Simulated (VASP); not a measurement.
# KCl (Sylvite): heat capacity and expansion from phonons, part 2 of 6

Wanted: volume, bulk modulus and heat capacity of KCl (Sylvite) against temperature. The start is a cell from a database of measured crystal structures.

VASP 6.6.1; PBEsol; plane waves and PAW (K_sv, Cl).

So far. Step 3 (Second relaxation): Little changed from the start: no atom moved by 0.005 Å and no cell edge by 0.1 %.

### Step 4. Static energy at fixed volume, volume scale 1

Each volume needs its static energy, with shape and atoms relaxed at that volume.

INCAR

```
SYSTEM = KCl
PREC = Accurate
ENCUT = 400
EDIFF = 1E-08
NELM = 100
ISMEAR = 0
SIGMA = 0.05
LREAL = .FALSE.
ALGO = Normal
GGA = PS
NBANDS = 14
LORBIT = 11
LWAVE = .FALSE.
LCHARG = .FALSE.
KPAR = 12
IBRION = 2
NSW = 30
ISIF = 4
EDIFFG = -0.002
```

POSCAR

```
KCl
1.0
    0.0000000000      3.1249651745      3.1249651745
    3.1249651745      0.0000000000      3.1249651745
    3.1249651745      3.1249651745      0.0000000000
K Cl
1 1
Direct
    0.0000000000      0.0000000000      0.0000000000
    0.5000000000      0.5000000000      0.5000000000
```

KPOINTS

```
Automatic mesh
0
Gamma
9 9 9
0 0 0
```

PAW data sets: K_sv and Cl (PBE family, release 64).

Launch:

```sh
$ mpirun -np 12 vasp_std
```

Output:

```text
[... set-up lines as in an earlier step ...]
 entering main loop
       N       E                     dE             d eps       ncg     rms          rms(c)
[... 12 cycles as in an earlier step ...]
DAV:  13    -0.702393145207E+01    0.76898E-07   -0.74518E-07  1202   0.585E-03    0.147E-03
DAV:  14    -0.702393150182E+01   -0.49749E-07   -0.49298E-08  1190   0.160E-03    0.713E-04
DAV:  15    -0.702393153897E+01   -0.37151E-07   -0.10909E-08  1034   0.604E-04    0.689E-05
DAV:  16    -0.702393154445E+01   -0.54831E-08   -0.11420E-09   628   0.230E-04
   1 F= -.70239315E+01 E0= -.70239315E+01  d E =-.702393E+01
 curvature:   0.00 expect dE= 0.000E+00 dE for cont linesearch  0.000E+00
 trial: gam= 0.00000 g(F)=  0.000E+00 g(S)=  0.118E-33 ort = 0.000E+00 (trialstep = 0.100E+01)
 search vector abs. value=  0.100E-09
 reached required accuracy - stopping structural energy minimisation
```

The job ended after 3.6 s (12 MPI ranks of Intel Xeon 6975P-C (Granite Rapids), shared host; peak memory 2.1 GiB).

Parts of OUTCAR (step 4):

```text
The static configuration has the point symmetry O_h .

 Found     35 irreducible k-points:

   NELECT =      16.0000    total number of electrons

 E-fermi :  -1.5124

 k-point     1 :       0.0000    0.0000    0.0000
  band No.  band energies     occupation
    ...
      4     -12.3450      2.00000
      5     -12.3450      2.00000
      6      -1.8228      2.00000
      7      -1.8228      2.00000
      8      -1.8228      2.00000
      9       3.2646      0.00000
     10       6.4781      0.00000
     11       6.4781      0.00000
     12       6.4781      0.00000
     13       7.3770      0.00000
    ...

 k-point     2 :       0.1111    0.0000    0.0000
  band No.  band energies     occupation
    ...
      4     -12.3462      2.00000
      5     -12.3132      2.00000
      6      -1.9881      2.00000
      7      -1.8669      2.00000
      8      -1.8669      2.00000
      9       3.5751      0.00000
     10       6.3712      0.00000
     11       6.6379      0.00000
     12       6.6379      0.00000
     13       7.5531      0.00000
    ...

  Total        0.0007771      0.0007771      0.0007771      0.0000000      0.0000000      0.0000000
  in kB        0.0204008      0.0204008      0.0204008      0.0000000      0.0000000      0.0000000
  external PRESSURE =       0.0204008 kB  Pullay stress =       0.0000000 kB

 POSITION                                       TOTAL-FORCE (eV/Angst)
 -----------------------------------------------------------------------------------
      0.00000      0.00000      0.00000         0.000000      0.000000      0.000000
      3.12497      3.12497      3.12497         0.000000      0.000000      0.000000
 -----------------------------------------------------------------------------------
    total drift:                                0.000000      0.000000      0.000000

  FREE ENERGIE OF THE ION-ELECTRON SYSTEM (eV)
  ---------------------------------------------------
  free  energy   TOTEN  =        -7.0239315445 eV

  energy  without entropy=       -7.0239315445  energy(sigma->0) =       -7.02393154

[... 10 parts as in an earlier step ...]

[... 5 further parts left out ...]
```

CONTCAR:

```
KCl
   1.00000000000000
     0.0000000000000000    3.1249651745000002    3.1249651745000002
     3.1249651745000002    0.0000000000000000    3.1249651745000002
     3.1249651745000002    3.1249651745000002    0.0000000000000000
  K               Cl
     1     1
Direct
     0.0000000000000000    0.0000000000000000    0.0000000000000000
     0.5000000000000000    0.5000000000000000    0.5000000000000000
```

Little changed from the start: no atom moved by 0.005 Å and no cell edge by 0.1 %.

This step gave:

- electronic steps: 16
- pressure: 0.002040 GPa
- gap on the k-mesh: 5.087 eV
- least direct gap on the k-mesh: 5.087 eV

### Step 5. Force constants in the supercell, volume scale 1

System of this step: KCl (Sylvite). The cell holds 54 atoms: 27 K and 27 Cl. Cell: a = 13.258 Å, b = 13.258 Å, c = 13.258 Å, α = 60.0°, β = 60.0°, γ = 60.0°. It derives from KCl (Sylvite), repeated 3×3×3.

Small displacements in a supercell give the force constants. They are interpolated to a mesh of wave vectors without the zone centre, which gives the lowest and highest frequency on that mesh and the vibrational free energy at this volume.

INCAR

```
SYSTEM = KCl
PREC = Accurate
ENCUT = 400
EDIFF = 1E-07
NELM = 100
ISMEAR = 0
SIGMA = 0.05
LREAL = .FALSE.
ALGO = Normal
GGA = PS
NBANDS = 264
LWAVE = .FALSE.
LCHARG = .FALSE.
KPAR = 4
IBRION = 6
NSW = 1
NFREE = 2
POTIM = 0.015
ISIF = 0
ADDGRID = .TRUE.
```

POSCAR

```
KCl
1.0
    0.0000000000      9.3748955235      9.3748955235
    9.3748955235      0.0000000000      9.3748955235
    9.3748955235      9.3748955235      0.0000000000
K Cl
27 27
Direct
    0.0000000000      0.0000000000      0.0000000000
    0.0000000000      0.0000000000      0.3333333333
    0.0000000000      0.0000000000      0.6666666667
    0.0000000000      0.3333333333      0.0000000000
    0.0000000000      0.3333333333      0.3333333333
    0.0000000000      0.3333333333      0.6666666667
    0.0000000000      0.6666666667      0.0000000000
    0.0000000000      0.6666666667      0.3333333333
    0.0000000000      0.6666666667      0.6666666667
    0.3333333333      0.0000000000      0.0000000000
    0.3333333333      0.0000000000      0.3333333333
    0.3333333333      0.0000000000      0.6666666667
    0.3333333333      0.3333333333      0.0000000000
    0.3333333333      0.3333333333      0.3333333333
    0.3333333333      0.3333333333      0.6666666667
    0.3333333333      0.6666666667      0.0000000000
    0.3333333333      0.6666666667      0.3333333333
    0.3333333333      0.6666666667      0.6666666667
    0.6666666667      0.0000000000      0.0000000000
    0.6666666667      0.0000000000      0.3333333333
    0.6666666667      0.0000000000      0.6666666667
    0.6666666667      0.3333333333      0.0000000000
    0.6666666667      0.3333333333      0.3333333333
    0.6666666667      0.3333333333      0.6666666667
    0.6666666667      0.6666666667      0.0000000000
    0.6666666667      0.6666666667      0.3333333333
    0.6666666667      0.6666666667      0.6666666667
    0.1666666667      0.1666666667      0.1666666667
    0.1666666667      0.1666666667      0.5000000000
    0.1666666667      0.1666666667      0.8333333333
    0.1666666667      0.5000000000      0.1666666667
    0.1666666667      0.5000000000      0.5000000000
    0.1666666667      0.5000000000      0.8333333333
    0.1666666667      0.8333333333      0.1666666667
    0.1666666667      0.8333333333      0.5000000000
    0.1666666667      0.8333333333      0.8333333333
    0.5000000000      0.1666666667      0.1666666667
    0.5000000000      0.1666666667      0.5000000000
    0.5000000000      0.1666666667      0.8333333333
    0.5000000000      0.5000000000      0.1666666667
    0.5000000000      0.5000000000      0.5000000000
    0.5000000000      0.5000000000      0.8333333333
    0.5000000000      0.8333333333      0.1666666667
    0.5000000000      0.8333333333      0.5000000000
    0.5000000000      0.8333333333      0.8333333333
    0.8333333333      0.1666666667      0.1666666667
    0.8333333333      0.1666666667      0.5000000000
    0.8333333333      0.1666666667      0.8333333333
    0.8333333333      0.5000000000      0.1666666667
    0.8333333333      0.5000000000      0.5000000000
    0.8333333333      0.5000000000      0.8333333333
    0.8333333333      0.8333333333      0.1666666667
    0.8333333333      0.8333333333      0.5000000000
    0.8333333333      0.8333333333      0.8333333333
```

KPOINTS

```
Automatic mesh
0
Gamma
2 2 2
0 0 0
```

Launch:

```sh
$ mpirun -np 12 vasp_std
```

Output:

```text
[banner, memory and clock lines left out]
running   12 mpi-ranks, on    1 nodes
 distrk:  each k-point on    3 cores,    4 groups
 distr:  one band on    1 cores,    3 groups

 POSCAR found type information on POSCAR K Cl
 POSCAR found :  2 types and      54 ions
 [... a notice as in an earlier step ...]

|                                                                             |
|               ----> ADVICE to this user running VASP <----                  |
|                                                                             |
|     You have a (more or less) 'large supercell' and for larger cells it     |
|     might be more efficient to use real-space projection operators.         |
|     Therefore, try LREAL= Auto in the INCAR file.                           |
|     Mind: For very accurate calculation, you might also keep the            |
|     reciprocal projection scheme (i.e. LREAL=.FALSE.).                      |
|                                                                             |

 [... a notice as in an earlier step ...]

 LDA part: xc-table for (Slater+PW92), standard interpolation
 POSCAR, INCAR and KPOINTS ok, starting setup
 FFT: planning ... GRIDC
 FFT: planning ... GRID_SOFT
 FFT: planning ... GRID
 WAVECAR not read
 entering main loop
       N       E                     dE             d eps       ncg     rms          rms(c)
DAV:   1     0.326417801909E+04    0.32642E+04   -0.17136E+05  1584   0.119E+03
DAV:   2     0.122852763585E+03   -0.31413E+04   -0.30576E+04  1989   0.349E+02
DAV:   3    -0.184101556208E+03   -0.30695E+03   -0.30587E+03  2025   0.970E+01
DAV:   4    -0.195291868666E+03   -0.11190E+02   -0.11164E+02  2250   0.204E+01
DAV:   5    -0.196249880583E+03   -0.95801E+00   -0.95778E+00  2646   0.389E+00    0.173E+01
DAV:   6    -0.189655308628E+03    0.65946E+01   -0.14563E+01  1851   0.491E+00    0.140E+01
DAV:   7    -0.189317938276E+03    0.33737E+00   -0.41120E+00  2067   0.263E+00    0.871E+00
DAV:   8    -0.189632252574E+03   -0.31431E+00   -0.81369E-01  1884   0.160E+00    0.174E+00
DAV:   9    -0.189623979477E+03    0.82731E-02   -0.12502E-01  2133   0.481E-01    0.475E-01
DAV:  10    -0.189649247649E+03   -0.25268E-01   -0.34723E-02  1839   0.303E-01    0.926E-02
DAV:  11    -0.189649913617E+03   -0.66597E-03   -0.26127E-03  2547   0.641E-02    0.366E-02
DAV:  12    -0.189650065367E+03   -0.15175E-03   -0.37196E-04  2052   0.328E-02    0.170E-02
DAV:  13    -0.189650071510E+03   -0.61433E-05   -0.24444E-05  2349   0.779E-03    0.124E-02
DAV:  14    -0.189650069145E+03    0.23647E-05   -0.38971E-06  2151   0.466E-03    0.103E-03
DAV:  15    -0.189650069450E+03   -0.30493E-06   -0.51773E-07  1593   0.110E-03    0.768E-04
DAV:  16    -0.189650069534E+03   -0.83961E-07   -0.35693E-08  1170   0.407E-04
   1 F= -.18965007E+03 E0= -.18965007E+03  d E =-.140410E-11
 Found     2 degrees of freedom:
 Finite differences POTIM= 0.01500 DOF=   2
 bond charge predicted
       N       E                     dE             d eps       ncg     rms          rms(c)
DAV:   1    -0.189648770873E+03    0.12986E-02   -0.55915E-01  2193   0.101E+00    0.127E-01
DAV:   2    -0.189649800007E+03   -0.10291E-02   -0.11807E-02  2253   0.163E-01    0.480E-02
DAV:   3    -0.189649854209E+03   -0.54202E-04   -0.78081E-04  3189   0.245E-02    0.294E-02
DAV:   4    -0.189649851811E+03    0.23974E-05   -0.12202E-05  2595   0.640E-03    0.177E-02
DAV:   5    -0.189649850745E+03    0.10665E-05   -0.67485E-06  2604   0.660E-03    0.556E-03
DAV:   6    -0.189649850860E+03   -0.11528E-06   -0.30618E-06  3054   0.368E-03    0.314E-03
DAV:   7    -0.189649850759E+03    0.10155E-06   -0.79403E-07  2793   0.233E-03    0.180E-03
DAV:   8    -0.189649850764E+03   -0.53224E-08   -0.16854E-07  1947   0.842E-04
   2 F= -.18964985E+03 E0= -.18964985E+03  d E =-.122553E-11
[...]
3 F= -.18964985E+03 E0= -.18964985E+03  d E =-.121633E-11
[...]
4 F= -.18964986E+03 E0= -.18964986E+03  d E =-.122822E-11
 Finite differences progress:
  Degree of freedom:   2/  2
  Displacement:        1/  2
  Total:               3/  4
 bond charge predicted
       N       E                     dE             d eps       ncg     rms          rms(c)
DAV:   1    -0.189645178193E+03    0.46799E-02   -0.16698E+00  2193   0.123E+00    0.434E-01
DAV:   2    -0.189650196188E+03   -0.50180E-02   -0.53642E-02  2379   0.284E-01    0.199E-01
DAV:   3    -0.189650034693E+03    0.16150E-03   -0.10854E-03  3009   0.420E-02    0.129E-01
DAV:   4    -0.189649898323E+03    0.13637E-03   -0.20685E-03  2703   0.767E-02    0.615E-02
DAV:   5    -0.189649881206E+03    0.17118E-04   -0.34066E-04  2388   0.280E-02    0.286E-02
DAV:   6    -0.189649867436E+03    0.13770E-04   -0.27614E-05  2685   0.723E-03    0.175E-02
DAV:   7    -0.189649858192E+03    0.92436E-05   -0.44018E-05  2397   0.975E-03    0.102E-02
DAV:   8    -0.189649858229E+03   -0.37206E-07   -0.91869E-06  2631   0.832E-03    0.140E-02
DAV:   9    -0.189649858206E+03    0.23661E-07   -0.36251E-06  2640   0.372E-03    0.883E-03
DAV:  10    -0.189649858062E+03    0.14354E-06   -0.34723E-07  2208   0.119E-03    0.735E-03
DAV:  11    -0.189649857900E+03    0.16214E-06   -0.11576E-06  2064   0.195E-03    0.335E-03
DAV:  12    -0.189649857840E+03    0.59619E-07   -0.22134E-07  1965   0.198E-03
   5 F= -.18964986E+03 E0= -.18964986E+03  d E =-.139700E-11
 Finite differences progress:
  Degree of freedom:   2/  2
  Displacement:        2/  2
  Total:               4/  4
```

It took 22 min on 12 MPI ranks; peak memory 19 GiB.

(Part 2 of 6 ends here.)

[Lines on the potential files, build, host, timing and source positions are cut from VASP's logs without a mark.]

[Logs are printed without paths, hosts, clocks, repeated set-up lines and the standing remarks that a program may print on its own settings, such as how far it seeks lower states.]

[Hosts, paths, dates, database ids (printed as entryN), source tags and the programs' standing remarks are cut or masked in the printed files.]

[In band tables of VASP the shares of atoms and orbitals are scaled to a sum of 1 inside the atoms' spheres.]
